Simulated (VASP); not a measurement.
# EuCd2P2 (P-3m1) in VASP: single point with PBE

Aim: the single point of EuCd2P2 with PBE.

Program: VASP 6.6.1. These are calculated values, not measurements. Logs are shortened: lines on timing, memory, paths and dates and some standing lists are left out, and cuts for length are marked.

### 1 The crystal as given

It takes space group P-3m1 (No. 164, trigonal). The conventional cell has a = 4.340 Å, b = 4.340 Å, c = 7.133 Å, α = 90.00°, β = 90.00°, γ = 120.00°. Eu (site symmetry -3m) is surrounded by 6 P at 3.06 Å. Cd (site symmetry 3m) has 4 P at 2.64 to 2.79 Å as nearest neighbours. P (site symmetry 3m) has 4 Cd at 2.64 to 2.79 Å as nearest neighbours.

The cell is a database's computed one.

### 2 Single point, PBE, collinear spin, ferromagnetic start

INCAR reads:

```
SYSTEM = EuCd2P2
PREC = Accurate
ENCUT = 520
EDIFF = 1E-7
ISMEAR = -1
SIGMA = 0.05
LREAL = .FALSE.
LASPH = .TRUE.
NELM = 120
ALGO = Fast
ISIF = 2
LWAVE = .FALSE.
LCHARG = .FALSE.
ISPIN = 2
MAGMOM = 8.5 0 0 0 0
LORBIT = 11
LMAXMIX = 6
GGA = PE
NBANDS = 38
```

KPOINTS reads:

```
Automatic mesh
0
G
  7 7 4
  0 0 0
```

POSCAR reads:

```
EuCd2P2
1.0
    4.3397285508      0.0000000000      0.0000000000
   -2.1698642754      3.7583151705      0.0000000000
    0.0000000000      0.0000000000      7.1326169200
Eu Cd P
1 2 2
Direct
    0.0000000000      0.0000000000      0.0000000000
    0.3333333333      0.6666666667      0.6384088200
    0.6666666667      0.3333333333      0.3615911800
    0.3333333333      0.6666666667      0.2470276600
    0.6666666667      0.3333333333      0.7529723400
```

Potentials or basis: VASP PAW PBE potentials, release 64 (Eu, Cd, P).

Run with:

```
> cat potpaw_PBE.64/Eu/POTCAR potpaw_PBE.64/Cd/POTCAR potpaw_PBE.64/P/POTCAR > POTCAR
> mpirun -np 1 vasp_std > vasp.out
```

OUTCAR:

```text
SYSTEM = EuCd2P2
   PREC = Accurate
   ENCUT = 520
   EDIFF = 1E-7
   ISMEAR = -1
   LREAL = .FALSE.
   LASPH = .TRUE.
   NELM = 120
   ISIF = 2
   ISPIN = 2
   LORBIT = 11
   GGA = PE

 ion  position               nearest neighbor table
   1  0.000  0.000  0.000-   4 3.06   5 3.06   4 3.06   5 3.06   5 3.06   4 3.06   2 3.60   3 3.60
                             2 3.60   3 3.60   2 3.60   3 3.60
   2  0.333  0.667  0.638-   5 2.64   5 2.64   5 2.64   4 2.79   3 3.19   3 3.19   3 3.19   1 3.60
                             1 3.60   1 3.60
   3  0.667  0.333  0.362-   4 2.64   4 2.64   4 2.64   5 2.79   2 3.19   2 3.19   2 3.19   1 3.60
                             1 3.60   1 3.60
   4  0.333  0.667  0.247-   3 2.64   3 2.64   3 2.64   2 2.79   1 3.06   1 3.06   1 3.06
   5  0.667  0.333  0.753-   2 2.64   2 2.64   2 2.64   3 2.79   1 3.06   1 3.06   1 3.06

  LATTYP: Found a hexagonal cell.
 ALAT       =     4.3397285508
 C/A-ratio  =     1.6435629179

  Lattice vectors:

 A1 = (   4.3397285508,   0.0000000000,   0.0000000000)
 A2 = (  -2.1698642754,   3.7583151705,   0.0000000000)
 A3 = (   0.0000000000,   0.0000000000,   7.1326169200)

Analysis of symmetry for initial positions (statically):
=====================================================================
 Subroutine PRICEL returns:
 Original cell was already a primitive cell.

 Routine SETGRP: Setting up the symmetry group for a
 hexagonal supercell.

 Subroutine GETGRP returns: Found 12 space group operations
 (whereof 12 operations were pure point group operations)
 out of a pool of 24 trial point group operations.

The static configuration has the point symmetry D_3d.

Analysis of symmetry for dynamics (positions and initial velocities):
=====================================================================
 Subroutine PRICEL returns:
 Original cell was already a primitive cell.

 Routine SETGRP: Setting up the symmetry group for a
 hexagonal supercell.

 Subroutine GETGRP returns: Found 12 space group operations
 (whereof 12 operations were pure point group operations)
 out of a pool of 24 trial point group operations.

The dynamic configuration has the point symmetry D_3d.

Analysis of structural, dynamic, and magnetic symmetry:
=====================================================================
 Subroutine PRICEL returns:
 Original cell was already a primitive cell.

 Routine SETGRP: Setting up the symmetry group for a
 hexagonal supercell.

 Subroutine GETGRP returns: Found 12 space group operations
 (whereof 12 operations were pure point group operations)
 out of a pool of 24 trial point group operations.

The overall configuration has the point symmetry D_3d.

 Subroutine INISYM returns: Found 12 space group operations
 (whereof 12 operations are pure point group operations),
 and found     1 'primitive' translations

----------------------------------------------------------------------------------------

                                     Primitive cell

  volume of cell :     116.3335

  direct lattice vectors                    reciprocal lattice vectors
     4.339728551  0.000000000  0.000000000     0.230429159  0.133038337  0.000000000
    -2.169864275  3.758315170  0.000000000     0.000000000  0.266076674  0.000000000
     0.000000000  0.000000000  7.132616920     0.000000000  0.000000000  0.140200997

  length of vectors
     4.339728551  4.339728551  7.132616920     0.266076674  0.266076674  0.140200997

  position of ions in fractional coordinates (direct lattice)
     0.000000000  0.000000000  0.000000000
     0.333333333  0.666666667  0.638408820
     0.666666667  0.333333333  0.361591180
     0.333333333  0.666666667  0.247027660
     0.666666667  0.333333333  0.752972340

  ion indices of the primitive-cell ions
   primitive index   ion index
                 1           1
                 2           2
                 3           3
                 4           4
                 5           5

----------------------------------------------------------------------------------------

 KPOINTS: Automatic mesh

Automatic generation of k-mesh.
 Grid dimensions read from file:
 generate k-points for:    7    7    4

 Generating k-lattice:

  Cartesian coordinates                     Fractional coordinates (reciprocal lattice)
     0.032918451  0.019005477  0.000000000     0.142857143  0.000000000  0.000000000
     0.000000000  0.038010953  0.000000000     0.000000000  0.142857143  0.000000000
     0.000000000  0.000000000  0.035050249     0.000000000  0.000000000  0.250000000

  Length of vectors
     0.038010953  0.038010953  0.035050249

  Shift w.r.t. Gamma in fractional coordinates (k-lattice)
     0.000000000  0.000000000  0.000000000

 Subroutine IBZKPT returns following result:
 ===========================================

 Found     28 irreducible k-points:

 Following reciprocal coordinates:
            Coordinates               Weight
  0.000000  0.000000  0.000000      1.000000
  0.142857  0.000000  0.000000      6.000000
  0.285714 -0.000000  0.000000      6.000000
  0.428571  0.000000  0.000000      6.000000
  0.142857  0.142857  0.000000      6.000000
  0.285714  0.142857  0.000000     12.000000
[... 16 lines left out ...]
  0.285714 -0.000000  0.500000      6.000000
  0.428571  0.000000  0.500000      6.000000
 [... further k-points ...]
   k-points           NKPTS =     28   k-points in BZ     NKDIM =     28   number of bands    NBANDS=     38
   number of dos      NEDOS =    301   number of ions     NIONS =      5
   total plane-waves  NPLWV =  55296
   dimension x,y,z NGX =    32 NGY =   32 NGZ =   54
   dimension x,y,z NGXF=    64 NGYF=   64 NGZF=  108
   ions per type =               1   2   2
   NGX,Y,Z   is equivalent  to a cutoff of  12.26, 12.26, 12.59 a.u.
   NGXF,Y,Z  is equivalent  to a cutoff of  24.52, 24.52, 25.17 a.u.
 SYSTEM =  EuCd2P2
   PREC   = accura    normal or accurate (medium, high low for compatibility)
   ISTART =      0    job   : 0-new  1-cont  2-samecut
   ICHARG =      2    charge: 1-file 2-atom 10-const
   ISPIN  =      2    spin polarized calculation?
   LNONCOLLINEAR =      F non collinear calculations
   LSORBIT =      F    spin-orbit coupling
   LASPH  =      T    aspherical Exc in radial PAW
   ENCUT  =  520.0 eV  38.22 Ry    6.18 a.u.   8.07  8.07 13.26*2*pi/ulx,y,z
   NELM   =    120;   NELMIN=  2; NELMDL= -5     # of ELM steps
   EDIFF  = 0.1E-06   stopping-criterion for ELM
   LREAL  =      F    real-space projection
   EDIFFG = 0.1E-05   stopping-criterion for IOM
   NSW    =      0    number of steps for IOM
   IBRION =     -1    ionic relax: 0-MD 1-quasi-New 2-CG
   NFREE  =      0    steps in history (QN), initial steepest desc. (CG)
   ISIF   =      2    stress and relaxation
   ISYM   =      2    0-nonsym 1-usesym 2-fastsym
   POTIM  = 0.5000    time-step for ionic-motion
   TEBEG  =    0.0;   TEEND  =   0.0 temperature during run
   PSTRESS=    0.0 pullay stress
   NELECT =      51.0000    total number of electrons
   NUPDOWN=      -1.0000    fix difference up-down
   EMIN   =  10.00;   EMAX   =-10.00  energy-range for DOS
   EFERMI =   0.00;   METHOD = LEGACY
   ISMEAR =    -1;   SIGMA  =   0.05  broadening in eV -4-tet -1-fermi 0-gaus
   EFERMI_NEDOS =   21; number of points for ismear=-14 and -15
   IALGO  =     68    algorithm
   IMIX   =      4    mixing-type and parameters
     AMIX     =   0.40;   BMIX     =  1.00
     AMIX_MAG =   1.60;   BMIX_MAG =  1.00
  volume/ion in A,a.u.               =      23.27       157.01
  Fermi-wavevector in a.u.,A,eV,Ry     =   1.243646  2.350150 21.043513  1.546655
  Thomas-Fermi vector in A             =   2.377947
   LORBIT       =     11    0 simple, 1 ext, 2 COOP (PROOUT), +10 PAW based schemes
   GGA     = PE    functional components
   LHFCALC =     F    Hartree Fock is set to
   AEXX    =    0.0000 exact exchange contribution
   IVDW    =     0    specifies the selected vdW correction
   LEPSILON=     F    determine dielectric tensor
   LRPA    =     F    only Hartree local field effects (RPA)
 spin polarized calculation
 RMM-DIIS sequential band-by-band and
  energy-cutoff  :      520.00
  volume of cell :      116.33
 maximum number of plane-waves:      3154
   NGX = 17   NGY = 17   NGZ = 27

 number of electron      50.9999990 magnetization       6.9749495

 Free energy of the ion-electron system (eV)
  ---------------------------------------------------
  ext. energy  EPLUGINS =         0.00000000
  ---------------------------------------------------
  free energy    TOTEN  =       -26.79531967 eV

  energy without entropy =      -26.78323001  energy(sigma->0) =      -26.78927484

 E-fermi :   4.3321     XC(G=0): -10.1076

 val. band max:        4.3231114753   @ k =   0.0000   0.0000   0.2500
 cond. band min:       4.3385448345   @ k =   0.0000   0.0000   0.5000
 fundamental gap:      0.0154333592
 Fermi energy:         4.3321141960

 spin component 1

 k-point     1 :       0.0000    0.0000    0.0000
  band No.  band energies     occupation
      1     -37.2007      1.00000
      2     -16.0975      1.00000
      3     -15.9520      1.00000
      4     -15.9520      1.00000
      5      -7.5505      1.00000
      6      -6.9355      1.00000
[... 29 lines left out ...]
     36       6.9065      0.00000
     37       8.2037      0.00000

 k-point     2 :       0.1429    0.0000    0.0000
  band No.  band energies     occupation
      1     -37.1997      1.00000
      2     -16.0898      1.00000
      3     -15.9834      1.00000
      4     -15.9587      1.00000
      5      -7.4277      1.00000
      6      -6.9299      1.00000
[... 29 lines left out ...]
     36       6.8781      0.00000
     37       8.2664      0.00000
[... 838 lines left out ...]
     36       7.3934      0.00000
     37       9.0184      0.00000

 k-point    24 :       0.4286    0.0000    0.5000
  band No.  band energies     occupation
      1     -37.1955      1.00000
      2     -16.1069      1.00000
      3     -16.0577      1.00000
      4     -15.9857      1.00000
      5      -7.0047      1.00000
      6      -6.8687      1.00000
[... 29 lines left out ...]
     36       8.0422      0.00000
     37       9.4123      0.00000

 [... further k-points ...]

 spin component 2

 k-point     1 :       0.0000    0.0000    0.0000
  band No.  band energies     occupation
      1     -34.1181      1.00000
      2     -13.9135      1.00000
      3     -13.7143      1.00000
      4     -13.7143      1.00000
      5      -7.5281      1.00000
      6      -6.8988      1.00000
[... 29 lines left out ...]
     36       8.9869      0.00000
     37       9.2256      0.00000

 k-point     2 :       0.1429    0.0000    0.0000
  band No.  band energies     occupation
      1     -34.1167      1.00000
      2     -13.9002      1.00000
      3     -13.7610      1.00000
      4     -13.7236      1.00000
      5      -7.4008      1.00000
      6      -6.9008      1.00000
[... 29 lines left out ...]
     36       8.9881      0.00000
     37       9.1006      0.00000
[... 838 lines left out ...]
     36       9.0368      0.00000
     37       9.3591      0.00000

 k-point    24 :       0.4286    0.0000    0.5000
  band No.  band energies     occupation
      1     -34.1107      1.00000
      2     -13.9402      1.00000
      3     -13.8443      1.00000
      4     -13.7606      1.00000
      5      -7.0072      1.00000
      6      -6.8446      1.00000
[... 29 lines left out ...]
     36       9.0777      0.00000
     37      10.1114      0.00000

 [... further k-points ...]

 [bands above 37 left out]

------------------------ aborting loop because EDIFF is reached ----------------------------------------

  FORCE on cell =-STRESS in cart. coord.  units (eV):
  Direction    XX          YY          ZZ          XY          YZ          ZX
  --------------------------------------------------------------------------------------
  -------------------------------------------------------------------------------------
  Total        0.5378166      0.5378166      0.0256700      0.0000000      0.0000000      0.0000000
  in kB        7.4069621      7.4069621      0.3535348      0.0000000      0.0000000      0.0000000
  external PRESSURE =       5.0558196 kB  Pullay stress =       0.0000000 kB

 VOLUME and BASIS-vectors are now :
 -----------------------------------------------------------------------------
  energy-cutoff  :      520.00
  volume of cell :      116.33
      direct lattice vectors                 reciprocal lattice vectors
     4.339728551  0.000000000  0.000000000     0.230429159  0.133038337  0.000000000
    -2.169864275  3.758315170  0.000000000     0.000000000  0.266076674  0.000000000
     0.000000000  0.000000000  7.132616920     0.000000000  0.000000000  0.140200997

 POSITION                                       TOTAL-FORCE (eV/Angst)
 -----------------------------------------------------------------------------------
      0.00000      0.00000      0.00000        -0.000000      0.000000      0.000000
     -0.00000      2.50554      4.55353        -0.000000      0.000000      0.019901
      2.16986      1.25277      2.57909         0.000000     -0.000000     -0.019901
     -0.00000      2.50554      1.76195         0.000000      0.000000     -0.188981
      2.16986      1.25277      5.37066        -0.000000      0.000000      0.188981
 -----------------------------------------------------------------------------------
    total drift:                               -0.000000     -0.000000      0.000000

  FREE ENERGIE OF THE ION-ELECTRON SYSTEM (eV)
  ---------------------------------------------------
  free  energy   TOTEN  =       -26.7953196652 eV

  energy  without entropy=      -26.7832300130  energy(sigma->0) =      -26.78927484

 total charge

# of ion       s       p       d       f       tot
--------------------------------------------------
    1        2.031   5.749   0.318   6.665  14.763
    2        0.465   0.345   9.520   0.000  10.330
    3        0.465   0.345   9.520   0.000  10.330
    4        1.033   1.466   0.000   0.000   2.499
    5        1.033   1.466   0.000   0.000   2.499
--------------------------------------------------
tot          5.026   9.372  19.358   6.665  40.421

 magnetization (x)

# of ion       s       p       d       f       tot
--------------------------------------------------
    1       -0.013  -0.112   0.075   6.633   6.583
    2        0.002   0.001   0.001   0.000   0.004
    3        0.002   0.001   0.001   0.000   0.004
    4       -0.003  -0.020   0.000   0.000  -0.023
    5       -0.003  -0.020   0.000   0.000  -0.023
--------------------------------------------------
tot         -0.014  -0.151   0.077   6.633   6.545
```

Wall time 12 min (1 thread of Intel Xeon Platinum 8488C (Sapphire Rapids), shared host); peak memory 0.43 GiB.

What came out:

```yaml
Free_energy: -26.7953 eV
Pressure: 0.5 GPa
Largest_force: 0.189 eV/Å
Band_gap_on_the_k_mesh: none (metal or under the smearing width)
Net_moment: 6.97 μB per cell
Site_moments: Eu +6.58; Cd +0.00; P -0.02 μB
Valence_electrons_inside_the_program's_atomic_spheres: Eu 14.76; Cd 10.33; P 2.50
```

Forces on the atoms (eV/Å):
```
Eu   0.000  0.000  0.000
Cd   0.000  0.000  0.020
Cd   0.000  0.000 -0.020
P    0.000  0.000 -0.189
P    0.000  0.000  0.189
```

Levels at points of the mesh, in eV from the Fermi level:
Spin up:
```tsv
k point	band 26	band 27	band 28	band 29	band 30	band 31	band 32	band 33
(0.00, 0.00, 0.00)	-0.28	-0.25	-0.01	0.06	0.06	0.30	1.06	1.38
(0.00, 0.00, 0.50)	-0.29	-0.28	-0.15	-0.10	-0.10	1.02	1.43	1.43
```
Spin down:
| k point | band 20 | band 21 | band 22 | band 23 | band 24 | band 25 |
| --- | --- | --- | --- | --- | --- | --- |
| (0.00, 0.00, 0.00) | -1.17 | -1.04 | -1.04 | -0.08 | 0.14 | 1.59 |
| (0.00, 0.00, 0.50) | -1.90 | -1.61 | -1.61 | 0.01 | 1.01 | 1.99 |

Caveat: spin-orbit coupling is left out, which moves the levels of the heavy elements; a cell with one magnetic atom can't hold antiferromagnetic order, which such compounds often take; without U or exact exchange the f levels are misplaced, which can shift volumes.
